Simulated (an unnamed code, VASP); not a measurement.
# H23C11 (amorphous polyisobutylene at 640 K): VASP beside the unnamed code

Aim: how closely do two programs agree when they are given the same cell, functional and k mesh? The cell is taken from a series of runs on this material, whose earlier steps may have relaxed, scaled, displaced or heated it; both programs get it as it stands.

Method: plane waves, with VASP 6.6.1 beside it; PBE with D3(BJ), in the unnamed code.

## (1) The starting structure

The cell holds 136 atoms: 44 C and 92 H. Its edges and angles: a = 11.429 Å, b = 11.429 Å, c = 11.429 Å, α = 90.0°, β = 90.0°, γ = 90.0°. As first built, before any earlier steps moved the atoms or strained the cell (in the runner's words): 2 polyisobutylene chains of 5 units placed at random, at 0.691 g/cm^3; overlaps pushed apart, then 20 ps at 800 K with MMFF94 bonds, angles, torsions, charges and radii (Halgren, J. Comput. Chem. 17, 490 (1996)) in harmonic and 12-6 forms; charges of ions scaled by 0.8. Snapshot after 30 ps at 640 K and fixed volume. The cell carries charge +1.

## (2) the unnamed code: single point, PBE with D3(BJ)

The unnamed code runs on its default PAW (the set named soft_2) files.

With cell and atoms fixed, the geometry can't cause a difference; cores, projectors, grids and the points listed under the comparison can.

Contents of input.yaml:

```yaml
crystal:
  lattice:
    - [11.42893, 0.0, 0.0]
    - [0.0, 11.42893, 0.0]
    - [0.0, 0.0, 11.42893]
  atoms:
    - { symbol: C, position: [0.05314, 0.58032, 0.91206] }
    - { symbol: C, position: [0.00024, 0.54281, 0.79482] }
    - { symbol: C, position: [0.91966, 0.43475, 0.79812] }
    - { symbol: C, position: [0.81329, 0.46048, 0.87824] }
    - { symbol: C, position: [0.98356, 0.32772, 0.84845] }
    - { symbol: C, position: [0.86187, 0.40656, 0.6771] }
    - { symbol: C, position: [0.93301, 0.39464, 0.55858] }
    - { symbol: C, position: [0.95741, 0.5172, 0.50961] }
    - { symbol: C, position: [0.04777, 0.32816, 0.57382] }
    - { symbol: C, position: [0.84189, 0.32821, 0.48054] }
    - { symbol: C, position: [0.86887, 0.28054, 0.35215] }
    - { symbol: C, position: [0.74499, 0.26201, 0.30155] }
    - { symbol: C, position: [0.93205, 0.36992, 0.27557] }
    - { symbol: C, position: [0.93378, 0.16276, 0.368] }
    - { symbol: C, position: [0.9944, 0.09083, 0.26665] }
    - { symbol: C, position: [0.10293, 0.15558, 0.22054] }
    - { symbol: C, position: [0.03681, 0.97897, 0.32875] }
    - { symbol: C, position: [0.90372, 0.06586, 0.1694] }
    - { symbol: C, position: [0.91896, 0.96842, 0.07415] }
    - { symbol: C, position: [0.82312, 0.99329, 0.98256] }
    - { symbol: C, position: [0.89617, 0.84526, 0.12324] }
    - { symbol: C, position: [0.03804, 0.97155, 0.01251] }
    - { symbol: H, position: [0.9857, 0.60272, 0.97672] }
    - { symbol: H, position: [0.10828, 0.65819, 0.90041] }
    - { symbol: H, position: [0.10849, 0.51155, 0.9499] }
    - { symbol: H, position: [0.07308, 0.52544, 0.73417] }
    - { symbol: H, position: [0.95072, 0.61664, 0.75755] }
    - { symbol: H, position: [0.76666, 0.53966, 0.84986] }
    - { symbol: H, position: [0.84218, 0.47326, 0.96904] }
    - { symbol: H, position: [0.75118, 0.38711, 0.87732] }
[... 100 atom lines left out ...]
    - { symbol: H, position: [0.45813, 0.70398, 0.07149] }
    - { symbol: H, position: [0.36743, 0.60382, 0.99615] }
    - { symbol: H, position: [0.30378, 0.7109, 0.08896] }
    - { symbol: H, position: [0.27184, 0.42177, 0.24652] }
    - { symbol: H, position: [0.26382, 0.44474, 0.09277] }
    - { symbol: H, position: [0.19286, 0.54376, 0.18972] }
total_charge: 1
kpoints:
  mp_grid: { grid: [1, 1, 1] }
hamiltonian:
  xc: pbe
  dispersion: d3bj
scf:
  occupations: { method: fermi_dirac, width: 0.01 }
  lower_state_search: "off"
output:
  forces: true
  stress: true
  populations: true
  dos:
    method: { smearing: { sigma: 0.15 } }
    de: 0.1
    projected: { site_lists: { C: [C], H: [H] } }
  eigenvalues: true
  write_density: true
  write_potential: true
  volumetric_format: npy
magnetization:
  spin_polarized: true
  initial_magnetization: 1
```

Launch:

```sh
dft run input.yaml --threads 4 --pin off --max-ram 8192MiB --backend cpu --events-out ev --progress --plain --runs-dir out
```

Numbers of over 12 decimals in the logs are rounded to 6 here.

What it wrote:

```text
Engine: dft, x86_64-unknown-linux-gnu
Pseudopotentials: kind: paw
Pseudopotential: C, paw, valence charge 4, recommended cutoff 420 eV (normal), C.paw
Pseudopotential: H, paw, valence charge 1, recommended cutoff 420 eV (normal), H.paw
Functional definition: PBE
  parameter kappa = 0.804
  parameter beta = 0.066725
  exchange = pbe_x(kappa = kappa, mu = beta*pi^2/3)
  correlation = pbe_c(beta = beta)
Crystal: 136 atoms, lattice volume = 1492.852 Å³
Basis set: ecut = 420 eV, 29039 PW (Γ), exchange–correlation on 160×160×160 points (8 copies of the dense FFT grid, shifted against one another)
Bands: 270, of which v1, the nominal top of the filled ones, is band 134 counted from 1 (133 counted from 0)
Symmetry: 1 space group operations
Space group: P1 (ITA 1), of the structure as read, at distance tolerance 1.1e-4 Å
Magnetic group: BNS 1.1 (UNI 1), of the structure as read, at distance tolerance 1.1e-4 Å
k-points: 1
Non-local potential: C, projectors of the file, l = 0: 2, l = 1: 2, l = 2: 1
Non-local potential: H, projectors of the file, l = 0: 2, l = 1: 1
PAW form: soft (Blöchl's): semilocal exchange-correlation on the pseudo side does not see the compensation charge
PAW one-centre angular grid: C, 110 points (default); XC on 64 Gauss nodes
PAW one-centre angular grid: H, 110 points (default); XC on 64 Gauss nodes
Initial density: superposition of atomic densities (chi_scale 0.1, normalization cell)
Starting moments: Σ|m| = 1 μB on 136 of 136 sites
Initial wavefunctions: pseudopotential atomic-orbital guess
Functional: x = pbe(κ = 0.804, μ = 0.219515), c = pbe(β = 0.066725)
SCF iter   1: F=—  HF=-12601.423810 eV  |F-HF|=—  |Δ(HF+E_count)|=         —  Δρ=5.44e-2 (↑5.44e-2 ↓5.41e-2)  dr2=2.19e2  dr2_m=6.79e-2  M=1.000 μB ∫|m|=1.036 μB  β_m=1.00  ethr=3.10e-3  ⟨swp⟩=6.0  Hψ=2258  notcnv=0  defer=214
preconditioner: auto → Resta (q_TF=auto, 2.048 Å⁻¹)  ε∞=1.8  [insulator: Δε(μ)=0.140 eV  Ē_g=17.177 eV  σ=0.010 eV  W_gap=1.00  n_scr=202 (ndim 8)  ℏωp=15.7 eV  f_vac=0.197  D(μ)=0.18/eV (n_scr^D=0)  ε∞_Penn≈1.8]
spin=Collinear: Resta preconditioning applied to the charge; magnetization (m = ρ↑ − ρ↓) channel mixes plain (no charge-response kernel on spin).
SCF iter   2: F=—  HF=-12550.017769 eV  |F-HF|=—  |Δ(HF+E_count)|=         —  Δρ=3.33e-2 (↑3.24e-2 ↓3.33e-2)  dr2=6.88e1  dr2_m=5.00e-2  M=0.021 μB ∫|m|=0.164 μB  β_m=0.30  ethr=3.10e-3  ⟨swp⟩=3.0  Hψ=909  notcnv=0  defer=262
Mixer restart at iter 2: flushing history
preconditioner: auto → none  [metal: Δε(μ)=0.001 eV  Ē_g=16.349 eV  σ=0.010 eV  W_gap=0.02  n_scr=202 (ndim 8)  ℏωp=15.7 eV  f_vac=0.213  D(μ)=49.98/eV (n_scr^D=388)]
SCF iter   3: F=—  HF=-12533.084891 eV  |F-HF|=—  |Δ(HF+E_count)|=    1.69e1  Δρ=2.08e-2 (↑2.08e-2 ↓2.07e-2)  dr2=1.99e1  dr2_m=1.82e-2  M=1.000 μB ∫|m|=1.046 μB  β_m=0.30  ethr=3.10e-3  ⟨swp⟩=4.0  Hψ=568  notcnv=0  defer=262
SCF iter   4: F=—  HF=-12528.783474 eV  |F-HF|=—  |Δ(HF+E_count)|=    4.30e0  Δρ=1.14e-2 (↑1.03e-2 ↓1.14e-2)  dr2=7.27e0  dr2_m=3.86e-2  M=0.041 μB ∫|m|=0.172 μB  β_m=0.30  ethr=3.10e-3  ⟨swp⟩=4.0  Hψ=903  notcnv=0  defer=260
SCF iter   5: F=—  HF=-12527.106556 eV  |F-HF|=—  |Δ(HF+E_count)|=    1.68e0  Δρ=6.01e-3 (↑5.75e-3 ↓6.01e-3)  dr2=1.64e0  dr2_m=1.67e-2  M=0.998 μB ∫|m|=1.039 μB  β_m=0.30  ethr=2.72e-3  ⟨swp⟩=3.0  Hψ=480  notcnv=0  defer=260
SCF iter   6: F=—  HF=-12527.070586 eV  |F-HF|=—  |Δ(HF+E_count)|=   3.60e-2  Δρ=3.82e-3 (↑1.71e-3 ↓3.82e-3)  dr2=1.57e0  dr2_m=3.16e-2  M=0.082 μB ∫|m|=0.199 μB  β_m=0.30  ethr=6.15e-4  ⟨swp⟩=3.0  Hψ=863  notcnv=0  defer=260
SCF iter   7: F=—  HF=-12526.829578 eV  |F-HF|=—  |Δ(HF+E_count)|=   2.41e-1  Δρ=2.50e-3 (↑1.23e-3 ↓2.50e-3)  dr2=5.71e-1  dr2_m=1.85e-2  M=0.983 μB ∫|m|=1.019 μB  β_m=0.30  ethr=5.89e-4  ⟨swp⟩=3.0  Hψ=301  notcnv=0  defer=260
SCF iter   8: F=—  HF=-12526.912872 eV  |F-HF|=—  |Δ(HF+E_count)|=   8.33e-2  Δρ=3.44e-3 (↑1.19e-3 ↓3.44e-3)  dr2=1.18e0  dr2_m=2.87e-2  M=0.172 μB ∫|m|=0.284 μB  β_m=0.30  ethr=2.14e-4  ⟨swp⟩=2.0  Hψ=628  notcnv=0  defer=260
SCF iter   9: F=—  HF=-12526.811662 eV  |F-HF|=—  |Δ(HF+E_count)|=   1.01e-1  Δρ=6.85e-4 (↑6.48e-4 ↓6.85e-4)  dr2=2.20e-2  dr2_m=4.65e-3  M=0.865 μB ∫|m|=0.903 μB  β_m=0.30  ethr=2.14e-4  ⟨swp⟩=3.0  Hψ=284  notcnv=0  defer=260
SCF iter  10: F=—  HF=-12526.821581 eV  |F-HF|=—  |Δ(HF+E_count)|=   9.92e-3  Δρ=2.78e-3 (↑2.42e-4 ↓2.78e-3)  dr2=5.24e-1  dr2_m=2.57e-2  M=0.733 μB ∫|m|=0.800 μB  β_m=0.30  ethr=8.24e-6  ⟨swp⟩=4.0  Hψ=604  notcnv=0  defer=260
SCF iter  11: F=—  HF=-12526.817429 eV  |F-HF|=—  |Δ(HF+E_count)|=   4.15e-3  Δρ=1.03e-3 (↑5.97e-4 ↓1.03e-3)  dr2=5.94e-2  dr2_m=6.64e-3  M=0.998 μB ∫|m|=1.043 μB  β_m=0.30  ethr=8.24e-6  ⟨swp⟩=3.0  Hψ=352  notcnv=0  defer=260
[...]
k-point 0 ↓: bands = [... 130 lower, -3.2061, -3.0434, -2.5536, -2.5455, 2.4353, 3.3083, 3.3443, 3.4815, ... 132 higher]
--- Löwdin populations: 136 sites ---
  site symbol       q [e]    m [muB]
     0      C      4.4480     0.0056
     1      C      4.2633     0.0046
     2      C      3.9000     0.0254
     3      C      4.4499     0.0222
     4      C      4.4558     0.0021
     5      C      4.2642     0.0425
     6      C      3.9001     0.0371
     7      C      4.4554     0.0053
     8      C      4.4535     0.0064
     9      C      4.2598     0.0558
    10      C      3.8991     0.0422
    11      C      4.4445     0.0205
    12      C      4.4515     0.0049
    13      C      4.2692     0.0278
    14      C      3.9021     0.0252
    15      C      4.4583     0.0017
    16      C      4.4546     0.0071
    17      C      4.2743     0.0139
    18      C      3.8922     0.0168
    19      C      4.4517     0.0039
    20      C      4.4572     0.0010
    21      C      4.4566     0.0020
    22      H      0.8202     0.0010
    23      H      0.8080    -0.0002
[...]
128      H      0.8214     0.0020
   129      H      0.8150     0.0043
   130      H      0.8187     0.0017
   131      H      0.8140     0.0027
   132      H      0.8173    -0.0000
   133      H      0.8168    -0.0005
   134      H      0.8170     0.0050
   135      H      0.8139    -0.0005
  spilling = 0.011623 (of n_electrons = 267.000000)
```

Elapsed: 48 s, on 4 threads of Intel Xeon Platinum 8259CL at 2.50GHz (Skylake/Cascade Lake), shared host; peak memory 2.5 GiB.

In the SCF lines HF is the Harris–Foulkes energy and dr2 the Hartree energy of the density residual, in eV; the loop may stop once dr2 is under the threshold and the program's other checks hold. Hψ counts applications of the Hamiltonian.

## (3) VASP: single point, PBE with D3(BJ)

The same cell, functional, mesh and smearing now go to VASP, with its own data sets.

Lines of VASP's logs that name or quote its potential files are left out.

Contents of INCAR:

```
SYSTEM = H23C11
PREC = Accurate
ENCUT = 600
EDIFF = 1E-06
NELM = 200
ISMEAR = -1
SIGMA = 0.01
LREAL = Auto
ALGO = Normal
GGA = PE
IVDW = 12
NELECT = 267
NBANDS = 228
ISPIN = 2
MAGMOM = 0 0 0.02 0.01 0 0.01 0.02 0 0 0.02 0.02 0.01 0 0.01 0.01 0 0 0 0.01 0 0 0 0 0 0.01 0 0 0.01 0.03 0 0.01 0.02 0.03 0 0 0.02 0.03 0 0 0.01 0.02 0 0 0 0 -0 0 0 0 -0 0 -0 0 0 -0 0 -0 0 -0 0 -0 0 0 -0 -0 0.01 0 -0 0 0 0 0.01 -0 0 0 0 -0 0 0 0 0 -0 0 -0 0 0 0 0 0 0 0 0 0 0 -0 0 0 0 0 0 0 0 0 0 0 0 0.01 -0 0 -0 0 0 -0 0 0 0 -0 0 0 0 -0 0 0 -0 0 -0 0 0 0 0 0 0 -0 -0 0 -0
LORBIT = 11
LWAVE = .FALSE.
LCHARG = .FALSE.
ISIF = 2
LASPH = .TRUE.
GGA_COMPAT = .FALSE.
```

Contents of POSCAR:

```
H23C11
1.0
   11.4289300000      0.0000000000      0.0000000000
    0.0000000000     11.4289300000      0.0000000000
    0.0000000000      0.0000000000     11.4289300000
C H
44 92
Direct
    0.0531400000      0.5803200000      0.9120600000
    0.0002400000      0.5428100000      0.7948200000
    0.9196600000      0.4347500000      0.7981200000
    0.8132900000      0.4604800000      0.8782400000
    0.9835600000      0.3277200000      0.8484500000
    0.8618700000      0.4065600000      0.6771000000
    0.9330100000      0.3946400000      0.5585800000
    0.9574100000      0.5172000000      0.5096100000
    0.0477700000      0.3281600000      0.5738200000
    0.8418900000      0.3282100000      0.4805400000
    0.8688700000      0.2805400000      0.3521500000
    0.7449900000      0.2620100000      0.3015500000
    0.9320500000      0.3699200000      0.2755700000
    0.9337800000      0.1627600000      0.3680000000
    0.9944000000      0.0908300000      0.2666500000
    0.1029300000      0.1555800000      0.2205400000
    0.0368100000      0.9789700000      0.3287500000
    0.9037200000      0.0658600000      0.1694000000
    0.9189600000      0.9684200000      0.0741500000
    0.8231200000      0.9932900000      0.9825600000
    0.8961700000      0.8452600000      0.1232400000
    0.0380400000      0.9715500000      0.0125100000
    0.4892300000      0.3162200000      0.6562600000
    0.5196800000      0.2672400000      0.7767700000
    0.4429900000      0.1654200000      0.8245900000
    0.3162600000      0.2081300000      0.8380100000
    0.4921900000      0.1342000000      0.9453400000
    0.4527900000      0.0630100000      0.7330100000
    0.4200200000      0.9353800000      0.7611300000
    0.5118700000      0.8733700000      0.8368500000
[... 100 atom lines left out ...]
    0.4581300000      0.7039800000      0.0714900000
    0.3674300000      0.6038200000      0.9961500000
    0.3037800000      0.7109000000      0.0889600000
    0.2718400000      0.4217700000      0.2465200000
    0.2638200000      0.4447400000      0.0927700000
    0.1928600000      0.5437600000      0.1897200000
```

Contents of KPOINTS:

```
Automatic mesh
0
Gamma
1 1 1
0 0 0
```

The projector-augmented-wave data sets are C and H (PBE family, release 64).

Launch:

```sh
export OMP_NUM_THREADS=3
mpirun -np 1 vasp_gam
```

What it wrote:

```text
[banner, memory and clock lines left out]
running    1 mpi-ranks, on    1 nodes
[...]
Offloading initialized ...    1 GPUs detected
[...]
LDA part: xc-table for (Slater+PW92), standard interpolation
 POSCAR, INCAR and KPOINTS ok, starting setup
[...]
entering main loop
       N       E                     dE             d eps       ncg     rms          rms(c)
DAV:   1     0.174190097771E+04    0.17419E+04   -0.13472E+05   920   0.115E+03
DAV:   2    -0.555197455922E+03   -0.22971E+04   -0.21613E+04  1160   0.246E+02
DAV:   3    -0.801349283167E+03   -0.24615E+03   -0.24404E+03  1192   0.809E+01
DAV:   4    -0.808662445302E+03   -0.73132E+01   -0.72910E+01  1232   0.162E+01
DAV:   5    -0.808871241665E+03   -0.20880E+00   -0.20861E+00  1264   0.259E+00BRMIX: very serious problems
 the old and the new charge density differ
 old charge density:   268.00000 new  267.00000
    0.435E+01
DAV:   6    -0.749100315923E+03    0.59771E+02   -0.92353E+01  1048   0.147E+01    0.222E+01
DAV:   7    -0.738170525431E+03    0.10930E+02   -0.29542E+01  1176   0.841E+00    0.115E+01
DAV:   8    -0.736185139094E+03    0.19854E+01   -0.27321E+00  1176   0.379E+00    0.548E+00
DAV:   9    -0.735939401946E+03    0.24574E+00   -0.21460E+00  1136   0.247E+00    0.220E+00
[...]
DAV:  26    -0.736002545105E+03   -0.16612E-05   -0.52718E-05   976   0.885E-03    0.412E-02
DAV:  27    -0.736002538754E+03    0.63510E-05   -0.27916E-05   968   0.723E-03    0.716E-03
DAV:  28    -0.736002539542E+03   -0.78848E-06   -0.33710E-06  1032   0.360E-03
   1 F= -.74196113E+03 E0= -.74195439E+03  d E =-.134706E-01  mag=    -0.9988
```

From OUTCAR (step 3):

```text
 magnetization (x)
# of ion       s       p       d       tot
------------------------------------------
    1       -0.000  -0.003   0.000  -0.004
    2        0.000  -0.003   0.000  -0.003
    3       -0.001  -0.018   0.000  -0.019
    4       -0.002  -0.014   0.000  -0.015
    5        0.000  -0.001   0.000  -0.001
    6       -0.001  -0.030   0.000  -0.031
[...]
134        0.000  -0.000   0.000   0.000
  135       -0.004  -0.000   0.000  -0.004
  136        0.000  -0.000   0.000   0.000
--------------------------------------------------
tot         -0.161  -0.583   0.000  -0.743
```

Dispersion corrections of this kind ignore metallic screening and tend to overbind metals.

## (4) Side by side

Known differences besides the potentials themselves: VASP starts from the moments at which the unnamed code ended; the cutoff is 420 eV in the unnamed code and 600 eV in VASP (PREC = Accurate, projectors in real space). Total energies have different zeros and are not compared.

The two programs side by side:

```tsv
quantity	unnamed code	VASP	difference
total moment (μB)	-1.00	-1.00	0.00
```

The largest component of a force difference here is 21 meV/Å. Without spin-orbit coupling the overall direction of the spins is arbitrary; the signs of the unnamed code's moments are turned here to match VASP's. The cell carries a charge of +1 e against a uniform background, so its pressure also hangs on how the neutralising background is counted, and in a defect's cell a gap may be the spacing between its levels.

## (5) What came out

| Property | Result |
| --- | --- |
| difference in total moment (single point, PBE with D3(BJ)) | -0.0012 μB |
| r.m.s. force difference (single point, PBE with D3(BJ)) | 9.6 meV/Å |

The r.m.s. force difference is 9.6 meV/Å (single point, PBE with D3(BJ)), within the 12 meV/Å picked in this series as the mark of a large difference. Such differences can come from data sets, numerical settings and the points named under the comparisons, not from the functional's error against experiment.

[Lines on the potential files, build, host, timing and source positions are cut from VASP's logs without a mark.]

[Logs are printed without paths, hosts, clocks, repeated set-up lines and the standing remarks that a program may print on its own settings, such as how far it seeks lower states.]

[Hosts, paths, dates, database ids (printed as entryN), source tags and the programs' standing remarks are cut or masked in the printed files.]

[VASP runs that did not converge can be left out without a line of their own.]

[The MMFF94 radii named for the starting cell were scaled by 0.96; in molecules described by MMFF94, hydrogen bound to N, O or S took a small fixed 12-6 site in their place.]
